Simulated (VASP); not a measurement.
# YSb: cell size and functional

Which functional gives which lattice for YSb? The starting structure is a measured crystal structure from the Crystallography Open Database.

Program: VASP 6.6.1. Level of theory: Kohn-Sham DFT with plane waves and PAW; PBEsol, LDA, PBE, PBEsol + D3(BJ), r2SCAN, r2SCAN + rVV10, vdW-DF-cx and AM05. Results are calculated unless marked as measured.

**1. The structure**

Symmetry: Fm-3m, No. 225, cubic system. The conventional cell has a = 6.165 Å, b = 6.165 Å, c = 6.165 Å, α = 90.00°, β = 90.00°, γ = 90.00°. Sb has 6 Y at 3.08 Å nearest. Nearest to Y lie 6 Sb at 3.08 Å. Farther neighbours are not listed.

Structure file:

```xyz
2
Lattice="0.0000 3.0823 3.0823 3.0823 0.0000 3.0823 3.0823 3.0823 0.0000" Properties=species:S:1:pos:R:3 pbc="T T T"
Sb    0.0000    0.0000    0.0000
Y     3.0823    3.0823    3.0823
```

**2. Relaxation with PBEsol**

PBEsol restores the gradient expansion of exchange and is tuned for the cells of solids.

INCAR

```
SYSTEM = YSb
PREC = Accurate
ENCUT = 450
EDIFF = 1E-06
NELM = 100
ISMEAR = 1
SIGMA = 0.1
LREAL = .FALSE.
ALGO = Normal
GGA = PS
NBANDS = 14
LORBIT = 11
LWAVE = .FALSE.
LCHARG = .FALSE.
KPAR = 2
IBRION = 2
NSW = 50
ISIF = 3
EDIFFG = -0.01
```

POSCAR

```
YSb
1.0
    0.0000000000      3.0822500000      3.0822500000
    3.0822500000      0.0000000000      3.0822500000
    3.0822500000      3.0822500000      0.0000000000
Sb Y
1 1
Direct
    0.0000000000      0.0000000000      0.0000000000
    0.5000000000      0.5000000000      0.5000000000
```

KPOINTS

```
Automatic mesh
0
Gamma
8 8 8
0 0 0
```

Potentials, in the order of the species: Sb and Y_sv (PBE family, release 64).

Launch:

```bash
mpirun -np 2 vasp_std
```

The program printed:

```text
[banner, memory and clock lines left out]
running    2 mpi-ranks, on    1 nodes
 distrk:  each k-point on    1 cores,    2 groups
 distr:  one band on    1 cores,    1 groups

 POSCAR found type information on POSCAR SbY
 POSCAR found :  2 types and       2 ions
|                                                                             |
|               ----> ADVICE to this user running VASP <----                  |
|                                                                             |
|     You enforced a specific xc type in the INCAR file but a different       |
|     [... a line on the potential file left out ...]
|     I HOPE YOU KNOW WHAT YOU ARE DOING!                                     |
|                                                                             |

 LDA part: xc-table for (Slater+PW92), standard interpolation
 POSCAR, INCAR and KPOINTS ok, starting setup
 FFT: planning ... GRIDC
 FFT: planning ... GRID_SOFT
 FFT: planning ... GRID
 WAVECAR not read
 entering main loop
       N       E                     dE             d eps       ncg     rms          rms(c)
DAV:   1     0.470244444295E+02    0.47024E+02   -0.64058E+03   820   0.886E+02
DAV:   2    -0.105780321960E+02   -0.57602E+02   -0.54340E+02  1068   0.199E+02
DAV:   3    -0.145297296829E+02   -0.39517E+01   -0.39132E+01  1474   0.361E+01
DAV:   4    -0.145916959933E+02   -0.61966E-01   -0.61948E-01   938   0.473E+00
DAV:   5    -0.145930140323E+02   -0.13180E-02   -0.13180E-02  1180   0.607E-01    0.254E+01
DAV:   6    -0.138511067530E+02    0.74191E+00   -0.10480E+00   962   0.581E+00    0.183E+01
DAV:   7    -0.137989651766E+02    0.52142E-01   -0.67225E-01  1088   0.475E+00    0.400E+00
DAV:   8    -0.137738830417E+02    0.25082E-01   -0.18321E-01   908   0.264E+00    0.379E-01
DAV:   9    -0.137717422730E+02    0.21408E-02   -0.12126E-02   872   0.768E-01    0.170E-01
DAV:  10    -0.137717828302E+02   -0.40557E-04   -0.52289E-04  1036   0.181E-01    0.189E-01
DAV:  11    -0.137717927937E+02   -0.99635E-05   -0.83871E-05   998   0.845E-02    0.786E-02
DAV:  12    -0.137717900037E+02    0.27900E-05   -0.53871E-06  1034   0.198E-02    0.133E-02
DAV:  13    -0.137717892032E+02    0.80048E-06   -0.13764E-06   826   0.616E-03
   1 F= -.13771789E+02 E0= -.13771734E+02  d E =-.137718E+02
 curvature:   0.00 expect dE= 0.000E+00 dE for cont linesearch  0.000E+00
 trial: gam= 0.00000 g(F)=  0.913E-60 g(S)=  0.177E-01 ort = 0.000E+00 (trialstep = 0.100E+01)
 search vector abs. value=  0.177E-01
 bond charge predicted
       N       E                     dE             d eps       ncg     rms          rms(c)
DAV:   1    -0.138809363348E+02   -0.10915E+00   -0.20730E+00  1162   0.983E+00    0.242E+00
DAV:   2    -0.137972275821E+02    0.83709E-01   -0.20607E-01  1048   0.353E+00    0.133E+00
DAV:   3    -0.137699868565E+02    0.27241E-01   -0.12522E-01  1324   0.196E+00    0.118E+00
DAV:   4    -0.137740991567E+02   -0.41123E-02   -0.68005E-03   938   0.696E-01    0.351E-01
DAV:   5    -0.137743552689E+02   -0.25611E-03   -0.68837E-03  1328   0.381E-01    0.100E-01
DAV:   6    -0.137746000840E+02   -0.24482E-03   -0.44241E-04  1238   0.136E-01    0.480E-02
DAV:   7    -0.137746102807E+02   -0.10197E-04   -0.49910E-05   924   0.409E-02    0.356E-02
DAV:   8    -0.137746235963E+02   -0.13316E-04   -0.26230E-05   896   0.500E-02    0.152E-02
DAV:   9    -0.137746238829E+02   -0.28658E-06   -0.23009E-06   836   0.153E-02
   2 F= -.13774624E+02 E0= -.13774583E+02  d E =-.283468E-02
 trial-energy change:   -0.002835  1 .order   -0.002686   -0.017696    0.012324
 step:   0.5966(harm=  0.5895)  dis= 0.00000  next Energy=   -13.777100 (dE=-0.531E-02)
 bond charge predicted
       N       E                     dE             d eps       ncg     rms          rms(c)
DAV:   1    -0.137936389966E+02   -0.19015E-01   -0.32455E-01  1160   0.395E+00    0.959E-01
DAV:   2    -0.137811209755E+02    0.12518E-01   -0.38291E-02  1088   0.146E+00    0.558E-01
DAV:   3    -0.137763652242E+02    0.47558E-02   -0.20072E-02  1370   0.801E-01    0.486E-01
DAV:   4    -0.137770453156E+02   -0.68009E-03   -0.10996E-03   926   0.279E-01    0.171E-01
DAV:   5    -0.137770930439E+02   -0.47728E-04   -0.13623E-03  1364   0.166E-01    0.365E-02
DAV:   6    -0.137771208112E+02   -0.27767E-04   -0.62531E-05  1032   0.533E-02    0.181E-02
DAV:   7    -0.137771227333E+02   -0.19221E-05   -0.87071E-06  1096   0.153E-02    0.141E-02
DAV:   8    -0.137771230147E+02   -0.28139E-06   -0.19804E-06   930   0.136E-02
   3 F= -.13777123E+02 E0= -.13777088E+02  d E =-.533381E-02
 curvature:  -0.29 expect dE=-0.144E-06 dE for cont linesearch -0.144E-06
 trial: gam=-0.00523 g(F)=  0.114E-59 g(S)=  0.488E-06 ort = 0.930E-04 (trialstep = 0.919E+00)
 search vector abs. value=  0.113E-09
 reached required accuracy - stopping structural energy minimisation
```

It took 14 s on 2 MPI ranks of Intel Xeon 6975P-C (Granite Rapids), shared host; peak memory 0.35 GiB; 28 s of CPU time.

The logs omit lines about the potential files and the build; timing stands in the text.

OUTCAR, selected parts (step 2):

```text
ion  position               nearest neighbor table
   1  0.000  0.000  0.000-   2 3.08   2 3.08   2 3.08   2 3.08   2 3.08   2 3.08
   2  0.500  0.500  0.500-   1 3.08   1 3.08   1 3.08   1 3.08   1 3.08   1 3.08

  LATTYP: Found a face centered cubic cell.
 ALAT       =     6.1645000000

 Subroutine GETGRP returns: Found 48 space group operations
 (whereof 48 operations were pure point group operations)

The static configuration has the point symmetry O_h .

 Found     29 irreducible k-points:

   k-points           NKPTS =     29   k-points in BZ     NKDIM =     29   number of bands    NBANDS=     14

   dimension x,y,z NGX =    30 NGY =   30 NGZ =   30
   dimension x,y,z NGXF=    60 NGYF=   60 NGZF=   60

   ENCUT  =  450.0 eV  33.07 Ry    5.75 a.u.   7.54  7.54  7.54*2*pi/ulx,y,z

   NELECT =      16.0000    total number of electrons

 k-points in reciprocal lattice and weights: Automatic mesh
   0.00000000  0.00000000  0.00000000       0.002
   0.12500000  0.00000000  0.00000000       0.016
   0.25000000  0.00000000  0.00000000       0.016
   0.37500000  0.00000000  0.00000000       0.016
   0.50000000  0.00000000  0.00000000       0.008
   0.12500000  0.12500000  0.00000000       0.012
   0.25000000  0.12500000  0.00000000       0.047
   0.37500000  0.12500000  0.00000000       0.047
   0.50000000  0.12500000  0.00000000       0.047
[...]
-0.37500000  0.50000000  0.12500000       0.023
  -0.25000000  0.50000000  0.25000000       0.012

 average (electrostatic) potential at core
       1 -86.0845       2 -35.3246

 E-fermi :   5.2436

 k-point     1 :       0.0000    0.0000    0.0000
  band No.  band energies     occupation
      1     -37.4094      2.00000
      2     -17.4034      2.00000
      3     -17.4034      2.00000
      4     -17.4034      2.00000
      5      -4.7199      2.00000
      6       6.0745     -0.00000
      7       6.0745     -0.00000
      8       6.0745     -0.00000
      9       6.3260     -0.00000
     10       6.3260     -0.00000
    ...

 k-point     2 :       0.1250    0.0000    0.0000
  band No.  band energies     occupation
    ...
      4     -17.4041      2.00000
      5      -4.5470      2.00000
      6       4.6209      2.00000
      7       5.1260      2.07015
      8       5.1260      2.07015
      9       6.5970     -0.00000
     10       6.5970     -0.00000
     11       6.8528     -0.00000
     12       8.1175      0.00000
     13       8.1175      0.00000
    ...

 k-point     3 :       0.2500    0.0000    0.0000
  band No.  band energies     occupation
    ...
      4     -17.4059      2.00000
      5      -4.0739      2.00000
      6       2.8969      2.00000
      7       4.2029      2.00000
      8       4.2029      2.00000
      9       7.1088     -0.00000
     10       7.1092     -0.00000
     11       7.1092     -0.00000
     12       9.7674      0.00000
     13       9.7674      0.00000
    ...

  Total       -0.0025980     -0.0025980     -0.0025980      0.0000000     -0.0000000     -0.0000000
  in kB       -0.0726133     -0.0726133     -0.0726133      0.0000000     -0.0000000     -0.0000000
  external PRESSURE =      -0.0726133 kB  Pullay stress =       0.0000000 kB

  energy-cutoff  :      450.00
  volume of cell :       57.32
      direct lattice vectors                 reciprocal lattice vectors
    -0.000000000  3.060314574  3.060314574    -0.163381897  0.163381897  0.163381897
     3.060314574 -0.000000000  3.060314574     0.163381897 -0.163381897  0.163381897
     3.060314574  3.060314574  0.000000000     0.163381897  0.163381897 -0.163381897

 POSITION                                       TOTAL-FORCE (eV/Angst)
 -----------------------------------------------------------------------------------
      0.00000      0.00000      0.00000         0.000000      0.000000      0.000000
      3.06031      3.06031      3.06031        -0.000000     -0.000000     -0.000000
 -----------------------------------------------------------------------------------
    total drift:                                0.000000     -0.000000      0.000000

  FREE ENERGIE OF THE ION-ELECTRON SYSTEM (eV)
  ---------------------------------------------------
  free  energy   TOTEN  =       -13.7771230147 eV

  energy  without entropy=      -13.7770188361  energy(sigma->0) =      -13.77708829

 reached required accuracy - stopping structural energy minimisation

 total charge
# of ion       s       p       d       f       tot
--------------------------------------------------
    1        1.118   1.458   0.014   0.000   2.590
    2        2.171   6.316   0.978   0.029   9.494
--------------------------------------------------
tot          3.289   7.775   0.992   0.029  12.085

[... 3 further parts left out ...]
```

The run shows no gap at this level; if that holds and bands cross the Fermi level widely, this k-mesh is coarse for it. The PAW data sets were made with PBE, which is usual practice but a small mismatch for other functionals. The run keeps the 48 symmetry operations of its start, so it cannot find a distortion of lower symmetry.

With PBEsol the relaxed cell holds 28.661 Å³ an atom, -2.12 % against the measured cell, with a = 6.121 Å.

**3. Relaxation with LDA**

LDA, the lowest rung, knows the local density alone. This run starts from the cell of an earlier relaxation, which isn't shown; the restart sets up the plane waves anew.

INCAR, as its differences from that of step 2:

```diff
@@ -9,3 +9,3 @@
 ALGO = Normal
-GGA = PS
+GGA = CA
 NBANDS = 14
```

POSCAR

```
YSb
1.0
    0.0000000000      3.0332417427      3.0332417427
    3.0332417427      0.0000000000      3.0332417427
    3.0332417427      3.0332417427      0.0000000000
Sb Y
1 1
Direct
    0.0000000000      0.0000000000      0.0000000000
    0.5000000000      0.5000000000      0.5000000000
```

KPOINTS is that of step 2.

The projector-augmented-wave data sets are Sb and Y_sv (LDA family, release 64).

Launch:

```bash
mpirun -np 2 vasp_std
```

The program printed:

```text
[banner, memory and clock lines left out]
running    2 mpi-ranks, on    1 nodes
[...]
LDA part: xc-table for (Slater(with rela. corr.)+CA(PZ))
 , standard interpolation
 POSCAR, INCAR and KPOINTS ok, starting setup
[...]
entering main loop
       N       E                     dE             d eps       ncg     rms          rms(c)
DAV:   1     0.525910104226E+02    0.52591E+02   -0.65059E+03   820   0.893E+02
DAV:   2    -0.106032518426E+02   -0.63194E+02   -0.59601E+02  1056   0.207E+02
DAV:   3    -0.149116262224E+02   -0.43084E+01   -0.42567E+01  1448   0.388E+01
DAV:   4    -0.150068264101E+02   -0.95200E-01   -0.95173E-01   954   0.559E+00
[...]
DAV:  10    -0.142292548292E+02   -0.27688E-04   -0.46127E-04  1006   0.170E-01    0.184E-01
DAV:  11    -0.142292543633E+02    0.46589E-06   -0.77446E-05  1006   0.809E-02    0.911E-02
DAV:  12    -0.142292537580E+02    0.60534E-06   -0.57731E-06  1002   0.203E-02
   1 F= -.14229254E+02 E0= -.14229199E+02  d E =-.142293E+02
[...]
reached required accuracy - stopping structural energy minimisation
```

The job ended after 5.4 s (2 MPI ranks; peak memory 0.31 GiB; 9.7 s of CPU time).

From OUTCAR (step 3):

```text
  Total       -0.0062020     -0.0062020     -0.0062020     -0.0000000     -0.0000000      0.0000000
  in kB       -0.1780286     -0.1780286     -0.1780286     -0.0000000     -0.0000000      0.0000000
  external PRESSURE =      -0.1780286 kB  Pullay stress =       0.0000000 kB

 POSITION                                       TOTAL-FORCE (eV/Angst)
 -----------------------------------------------------------------------------------
      0.00000      0.00000      0.00000         0.000000     -0.000000      0.000000
      3.03324      3.03324      3.03324        -0.000000      0.000000     -0.000000
 -----------------------------------------------------------------------------------
    total drift:                                0.000000     -0.000000      0.000000

  FREE ENERGIE OF THE ION-ELECTRON SYSTEM (eV)
  ---------------------------------------------------
  free  energy   TOTEN  =       -14.2292537580 eV

  energy  without entropy=      -14.2290884068  energy(sigma->0) =      -14.22919864

[... 2 parts as in an earlier step ...]

[... 2 further parts left out ...]
[key lines of the parts left out:]
E-fermi :   5.4513
```

With LDA the relaxed cell holds 27.908 Å³ an atom, -4.69 % against the measured cell, with a = 6.066 Å. That is -2.63 % from PBEsol.

**4. Relaxation with PBE**

PBE, the usual starting point, adds the gradient of the density.

INCAR, as its differences from that of step 3:

```diff
@@ -9,3 +9,3 @@
 ALGO = Normal
-GGA = CA
+GGA = PE
 NBANDS = 14
```

POSCAR

```
YSb
1.0
    0.0000000000      3.0822500000      3.0822500000
    3.0822500000      0.0000000000      3.0822500000
    3.0822500000      3.0822500000      0.0000000000
Sb Y
1 1
Direct
    0.0000000000      0.0000000000      0.0000000000
    0.5000000000      0.5000000000      0.5000000000
```

KPOINTS is that of step 3.

PAW data sets: Sb and Y_sv (PBE family, release 64).

Launch:

```bash
mpirun -np 2 vasp_std
```

The program printed:

```text
[banner, memory and clock lines left out]
running    2 mpi-ranks, on    1 nodes
[...]
LDA part: xc-table for (Slater+PW92), standard interpolation
 POSCAR, INCAR and KPOINTS ok, starting setup
[...]
entering main loop
       N       E                     dE             d eps       ncg     rms          rms(c)
DAV:   1     0.480288846247E+02    0.48029E+02   -0.64150E+03   820   0.886E+02
DAV:   2    -0.966930928755E+01   -0.57698E+02   -0.54437E+02  1068   0.199E+02
DAV:   3    -0.136264974438E+02   -0.39572E+01   -0.39194E+01  1474   0.362E+01
DAV:   4    -0.136890919695E+02   -0.62595E-01   -0.62576E-01   944   0.476E+00
[...]
DAV:  12    -0.129109459378E+02    0.29243E-05   -0.62979E-06  1068   0.199E-02    0.225E-02
DAV:  13    -0.129109443797E+02    0.15582E-05   -0.16224E-06   914   0.739E-03    0.609E-03
DAV:  14    -0.129109442539E+02    0.12573E-06   -0.72563E-08   406   0.192E-03
   1 F= -.12910944E+02 E0= -.12910875E+02  d E =-.129109E+02
[...]
2 F= -.12913552E+02 E0= -.12913481E+02  d E =-.260800E-02
 trial-energy change:   -0.002608  1 .order   -0.002785   -0.014967    0.009398
 step:   0.6039(harm=  0.6143)  dis= 0.00000  next Energy=   -12.915425 (dE=-0.448E-02)
[...]
N       E                     dE             d eps       ncg     rms          rms(c)
DAV:   1    -0.129284894615E+02   -0.14937E-01   -0.26035E-01  1160   0.348E+00    0.816E-01
DAV:   2    -0.129185248512E+02    0.99646E-02   -0.28655E-02  1052   0.127E+00    0.470E-01
DAV:   3    -0.129148260013E+02    0.36988E-02   -0.15231E-02  1360   0.694E-01    0.410E-01
DAV:   4    -0.129153455546E+02   -0.51955E-03   -0.84556E-04   932   0.241E-01    0.131E-01
DAV:   5    -0.129153780982E+02   -0.32544E-04   -0.96498E-04  1352   0.140E-01    0.360E-02
DAV:   6    -0.129154113088E+02   -0.33211E-04   -0.55276E-05  1210   0.471E-02    0.170E-02
DAV:   7    -0.129154130032E+02   -0.16944E-05   -0.64746E-06   970   0.141E-02    0.135E-02
DAV:   8    -0.129154157712E+02   -0.27681E-05   -0.31097E-06   890   0.170E-02    0.411E-03
DAV:   9    -0.129154154661E+02    0.30510E-06   -0.16393E-07   406   0.398E-03
   3 F= -.12915415E+02 E0= -.12915339E+02  d E =-.447121E-02
[...]
reached required accuracy - stopping structural energy minimisation
```

Run time: 15 s. Hardware: 2 MPI ranks; peak memory 0.36 GiB; 29 s of CPU time.

Parts of OUTCAR (step 4):

```text
  Total        0.0002861      0.0002861      0.0002861     -0.0000000     -0.0000000     -0.0000000
  in kB        0.0076746      0.0076746      0.0076746     -0.0000000     -0.0000000     -0.0000000
  external PRESSURE =       0.0076746 kB  Pullay stress =       0.0000000 kB

 POSITION                                       TOTAL-FORCE (eV/Angst)
 -----------------------------------------------------------------------------------
      0.00000      0.00000      0.00000        -0.000000      0.000000      0.000000
      3.10267      3.10267      3.10267         0.000000     -0.000000     -0.000000
 -----------------------------------------------------------------------------------
    total drift:                                0.000000     -0.000000      0.000000

  FREE ENERGIE OF THE ION-ELECTRON SYSTEM (eV)
  ---------------------------------------------------
  free  energy   TOTEN  =       -12.9154154661 eV

  energy  without entropy=      -12.9151862002  energy(sigma->0) =      -12.91533904

[... 2 parts as in an earlier step ...]

[... 2 further parts left out ...]
[key lines of the parts left out:]
E-fermi :   5.0391
```

With PBE the relaxed cell holds 29.868 Å³ an atom, +2.00 % against the measured cell, with a = 6.205 Å. That is +4.21 % from PBEsol.

[end of part 1 of 3]

[Lines on the potential files, build, host, timing and source positions are cut from VASP's logs without a mark.]

[Logs are printed without paths, hosts, clocks, repeated set-up lines and the standing remarks that a program may print on its own settings, such as how far it seeks lower states.]

[Hosts, paths, dates, database ids (printed as entryN), source tags and the programs' standing remarks are cut or masked in the printed files.]
